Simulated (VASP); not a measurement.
# VBiO4 (Pbcn) in VASP: single point with BLYP

Aim: the single point of VBiO4 with BLYP.

All numbers are computed with VASP 6.6.1; they aren't measurements. Logs are shortened: lines on timing, memory, paths and dates and some standing lists are left out, and cuts for length are marked.

## 1. The cell of the first run

It takes space group Pbcn (No. 60, orthorhombic). The conventional cell has a = 5.119 Å, b = 12.301 Å, c = 5.484 Å, α = 90.00°, β = 90.00°, γ = 90.00°. V (site symmetry 2) has 4 O at 1.69 to 1.81 Å within 2.2 Å. Within 3.1 Å of Bi (site symmetry 2) lie 8 O at 2.36 to 2.79 Å. O (site symmetry 1) has 1 V at 1.81 Å and 2 Bi at 2.36 to 2.42 Å within 2.5 Å. Within 2.2 Å of O (site symmetry 1) lie 1 V at 1.69 Å.

## 2. Single point, BLYP

INCAR reads:

```
PREC = Accurate
ENCUT = 520
EDIFF = 1E-6
ISMEAR = 0
SIGMA = 0.02
LREAL = Auto
LASPH = True
NELM = 60
ALGO = Normal
ISIF = 2
LWAVE = False
LCHARG = True
GGA = B5
ALDAX = 1.0
AGGAX = 1.0
AGGAC = 1.0
ALDAC = 0.0
LVHAR = True
NBANDS = 122
KPAR = 4
```

KPOINTS reads:

```
regular mesh
0
Gamma
  6 2 4
```

POSCAR reads:

```
VBiO4
1.0
    5.1189656112      0.0000000000      0.0000000000
    0.0000000000     12.3012894717      0.0000000000
    0.0000000000      0.0000000000      5.4841466525
V Bi O
4 4 16
Direct
    0.0000000000      0.3911859804      0.7500000000
    0.5000000000      0.1088140196      0.2500000000
    0.0000000000      0.6088140196      0.2500000000
    0.5000000000      0.8911859804      0.7500000000
    0.0000000000      0.1097170243      0.7500000000
    0.5000000000      0.3902829757      0.2500000000
    0.0000000000      0.8902829757      0.2500000000
    0.5000000000      0.6097170243      0.7500000000
    0.7443015260      0.4639171084      0.9107609662
    0.2556984740      0.4639171084      0.5892390338
    0.7556984740      0.0360828916      0.4107609662
    0.2443015260      0.0360828916      0.0892390338
    0.2556984740      0.5360828916      0.0892390338
    0.7443015260      0.5360828916      0.4107609662
    0.2443015260      0.9639171084      0.5892390338
    0.7556984740      0.9639171084      0.9107609662
    0.8539437837      0.3084941709      0.5463139387
    0.1460562163      0.3084941709      0.9536860613
    0.6460562163      0.1915058291      0.0463139387
    0.3539437837      0.1915058291      0.4536860613
    0.1460562163      0.6915058291      0.4536860613
    0.8539437837      0.6915058291      0.0463139387
    0.3539437837      0.8084941709      0.9536860613
    0.6460562163      0.8084941709      0.5463139387
```

Potentials or basis: VASP PAW PBE potentials, release 64 (V_sv, Bi_d, O).

Run with:

```
$ cat potpaw_PBE.64/V_sv/POTCAR potpaw_PBE.64/Bi_d/POTCAR potpaw_PBE.64/O/POTCAR > POTCAR
$ mpirun -np 4 vasp_std > vasp.out
```

OUTCAR:

```text
PREC = Accurate
   ENCUT = 520
   EDIFF = 1E-6
   ISMEAR = 0
   LREAL = Auto
   LASPH = True
   NELM = 60
   ISIF = 2
   GGA = B5

 ion  position               nearest neighbor table
   1  0.000  0.391  0.750-  17 1.69  18 1.69   9 1.81  10 1.81
   2  0.500  0.109  0.250-  19 1.69  20 1.69  11 1.81  12 1.81
   3  0.000  0.609  0.250-  21 1.69  22 1.69  13 1.81  14 1.81
   4  0.500  0.891  0.750-  23 1.69  24 1.69  15 1.81  16 1.81
   5  0.000  0.110  0.750-  15 2.36  16 2.36  11 2.42  12 2.42  19 2.63  20 2.63  17 2.79  18 2.79
                             7 3.85   7 3.85
   6  0.500  0.390  0.250-  13 2.36  14 2.36   9 2.42  10 2.42  17 2.63  18 2.63  19 2.79  20 2.79
                             8 3.85   8 3.85
   7  0.000  0.890  0.250-  11 2.36  12 2.36  15 2.42  16 2.42  23 2.63  24 2.63  21 2.79  22 2.79
                             5 3.85   5 3.85
   8  0.500  0.610  0.750-   9 2.36  10 2.36  13 2.42  14 2.42  21 2.63  22 2.63  23 2.79  24 2.79
                             6 3.85   6 3.85
   9  0.744  0.464  0.911-   1 1.81   8 2.36   6 2.42
  10  0.256  0.464  0.589-   1 1.81   8 2.36   6 2.42
  11  0.756  0.036  0.411-   2 1.81   7 2.36   5 2.42
  12  0.244  0.036  0.089-   2 1.81   7 2.36   5 2.42
  13  0.256  0.536  0.089-   3 1.81   6 2.36   8 2.42
  14  0.744  0.536  0.411-   3 1.81   6 2.36   8 2.42
[... 8 lines left out ...]
  23  0.354  0.808  0.954-   4 1.69   7 2.63   8 2.79
  24  0.646  0.808  0.546-   4 1.69   7 2.63   8 2.79

  LATTYP: Found a simple orthorhombic cell.
 ALAT       =     5.1189656112
 B/A-ratio  =     1.0713388346
 C/A-ratio  =     2.4030810922

  Lattice vectors:

 A1 = (  -5.1189656112,   0.0000000000,   0.0000000000)
 A2 = (   0.0000000000,   0.0000000000,   5.4841466525)
 A3 = (   0.0000000000,  12.3012894717,   0.0000000000)

Analysis of symmetry for initial positions (statically):
=====================================================================
 Subroutine PRICEL returns:
 Original cell was already a primitive cell.

 Routine SETGRP: Setting up the symmetry group for a
 simple orthorhombic supercell.

 Subroutine GETGRP returns: Found  8 space group operations
 (whereof  2 operations were pure point group operations)
 out of a pool of  8 trial point group operations.

The static configuration has the point symmetry S_2 .
 The point group associated with its full space group is D_2h.

Analysis of symmetry for dynamics (positions and initial velocities):
=====================================================================
 Subroutine PRICEL returns:
 Original cell was already a primitive cell.

 Routine SETGRP: Setting up the symmetry group for a
 simple orthorhombic supercell.

 Subroutine GETGRP returns: Found  8 space group operations
[... 157 lines left out ...]
   PSTRESS=    0.0 pullay stress
   NELECT =     208.0000    total number of electrons
   NUPDOWN=      -1.0000    fix difference up-down
   EMIN   =  10.00;   EMAX   =-10.00  energy-range for DOS
   EFERMI =   0.00;   METHOD = LEGACY
   ISMEAR =     0;   SIGMA  =   0.02  broadening in eV -4-tet -1-fermi 0-gaus
   EFERMI_NEDOS =   21; number of points for ismear=-14 and -15
   IALGO  =     38    algorithm
   IMIX   =      4    mixing-type and parameters
     AMIX     =   0.40;   BMIX     =  1.00
     AMIX_MAG =   1.60;   BMIX_MAG =  1.00
  volume/ion in A,a.u.               =      14.39        97.10
  Fermi-wavevector in a.u.,A,eV,Ry     =   1.382554  2.612647 26.006916  1.911454
  Thomas-Fermi vector in A             =   2.507234
   LORBIT       =      0    0 simple, 1 ext, 2 COOP (PROOUT), +10 PAW based schemes
   GGA     = B5    functional components
   LHFCALC =     F    Hartree Fock is set to
   AEXX    =    0.0000 exact exchange contribution
   IVDW    =     0    specifies the selected vdW correction
   LEPSILON=     F    determine dielectric tensor
   LRPA    =     F    only Hartree local field effects (RPA)
 non-spin polarized calculation
 Gauss-broadening in eV      SIGMA  =   0.02
  energy-cutoff  :      520.00
  volume of cell :      345.34
 maximum number of plane-waves:      9348
 NGX is ok and might be reduce to    40
   NGX = 19   NGY = 45   NGZ = 21

 number of electron     207.9999966 magnetization

 Free energy of the ion-electron system (eV)
  ---------------------------------------------------
  ext. energy  EPLUGINS =         0.00000000
  ---------------------------------------------------
  free energy    TOTEN  =      -169.62411508 eV

  energy without entropy =     -169.62411508  energy(sigma->0) =     -169.62411508

 E-fermi :   3.5560     XC(G=0):  -9.7411

 val. band max:        3.4171431711   @ k =   0.0000   0.0000   0.5000
 cond. band min:       5.9774359451   @ k =   0.5000   0.0000   0.0000
 fundamental gap:      2.5602927740
 Fermi energy:         3.5560146133

 k-point     1 :       0.0000    0.0000    0.0000
  band No.  band energies     occupation
      1     -60.2078      2.00000
      2     -60.2078      2.00000
      3     -60.2073      2.00000
      4     -60.2073      2.00000
      5     -34.3342      2.00000
      6     -34.3339      2.00000
[... 2845 lines left out ...]
    115       7.0461      0.00000
    116       7.0461      0.00000
 [bands above 116 left out]

------------------------ aborting loop because EDIFF is reached ----------------------------------------

  FORCE on cell =-STRESS in cart. coord.  units (eV):
  Direction    XX          YY          ZZ          XY          YZ          ZX
  --------------------------------------------------------------------------------------
  -------------------------------------------------------------------------------------
  Total        2.1832129      2.4583404      2.6413986      0.0000000      0.0000000      0.0000000
  in kB       10.1289579     11.4054042     12.2546980      0.0000000      0.0000000      0.0000000
  external PRESSURE =      11.2630200 kB  Pullay stress =       0.0000000 kB

 VOLUME and BASIS-vectors are now :
 -----------------------------------------------------------------------------
  energy-cutoff  :      520.00
  volume of cell :      345.34
      direct lattice vectors                 reciprocal lattice vectors
     5.118965611  0.000000000  0.000000000     0.195351967  0.000000000  0.000000000
     0.000000000 12.301289472  0.000000000     0.000000000  0.081292291  0.000000000
     0.000000000  0.000000000  5.484146652     0.000000000  0.000000000  0.182343774

 POSITION                                       TOTAL-FORCE (eV/Angst)
 -----------------------------------------------------------------------------------
      0.00000      4.81209      4.11311        -0.000000      0.299184      0.000000
      2.55948      1.33855      1.37104        -0.000000     -0.299184      0.000000
      0.00000      7.48920      1.37104        -0.000000     -0.299184      0.000000
      2.55948     10.96274      4.11311        -0.000000      0.299184      0.000000
      0.00000      1.34966      4.11311        -0.000000      0.042400      0.000000
      2.55948      4.80098      1.37104        -0.000000     -0.042400      0.000000
[... 16 lines left out ...]
      1.81183      9.94552      5.23015        -0.156456     -0.211847      0.229596
      3.30714      9.94552      2.99607         0.156456     -0.211847     -0.229596
 -----------------------------------------------------------------------------------
    total drift:                                0.000000      0.000000      0.000000

  FREE ENERGIE OF THE ION-ELECTRON SYSTEM (eV)
  ---------------------------------------------------
  free  energy   TOTEN  =      -169.6241150773 eV

  energy  without entropy=     -169.6241150773  energy(sigma->0) =     -169.62411508
```

stdout:

```text
POSCAR found type information on POSCAR V BiO
 POSCAR found :  3 types and      24 ions
 scaLAPACK will be used
 -----------------------------------------------------------------------------
|                                                                             |
|                                                                             |
|     You enforced a specific xc type in the INCAR file but a different       |
|     I HOPE YOU KNOW WHAT YOU ARE DOING!                                     |
|                                                                             |
 -----------------------------------------------------------------------------

 LDA part: xc-table for (Slater(with rela. corr.)+VWN5), standard interpolation
 POSCAR, INCAR and KPOINTS ok, starting setup
 FFT: planning ... GRIDC
 FFT: planning ... GRID_SOFT
 FFT: planning ... GRID
 WAVECAR not read
 entering main loop
```

It took 10 min on 4 MPI ranks of Intel Xeon Platinum 8375C at 2.90GHz (Ice Lake), shared host; peak memory 0.81 GiB.

What came out:

```yaml
Free_energy: -169.6241 eV
Pressure: 1.1 GPa
Largest_force: 0.349 eV/Å
Band_gap_on_the_k_mesh: 2.56 eV (least direct gap 2.65 eV)
```

Forces in eV/Å, atoms in the order of the input:
```
V    0.000  0.299  0.000
V    0.000 -0.299  0.000
V    0.000 -0.299  0.000
V    0.000  0.299  0.000
Bi   0.000  0.042  0.000
Bi   0.000 -0.042  0.000
Bi   0.000 -0.042  0.000
Bi   0.000  0.042  0.000
O   -0.082  0.053  0.062
O    0.082  0.053 -0.062
O    0.082 -0.053  0.062
O   -0.082 -0.053 -0.062
O    0.082 -0.053 -0.062
O   -0.082 -0.053  0.062
O   -0.082  0.053 -0.062
O    0.082  0.053  0.062
O   -0.156 -0.212 -0.230
O    0.156 -0.212  0.230
O    0.156  0.212 -0.230
O   -0.156  0.212  0.230
O    0.156  0.212  0.230
O   -0.156  0.212 -0.230
O   -0.156 -0.212  0.230
O    0.156 -0.212 -0.230
```

Stress tensor (GPa, compression positive):
```
1.01 0.00 0.00
0.00 1.14 0.00
0.00 0.00 1.23
```

Caveat: the PAW data sets were made with another functional, which shifts forces and pressure a little; spin-orbit coupling is left out, which moves the levels of the heavy elements. A k mesh can miss the band edges.
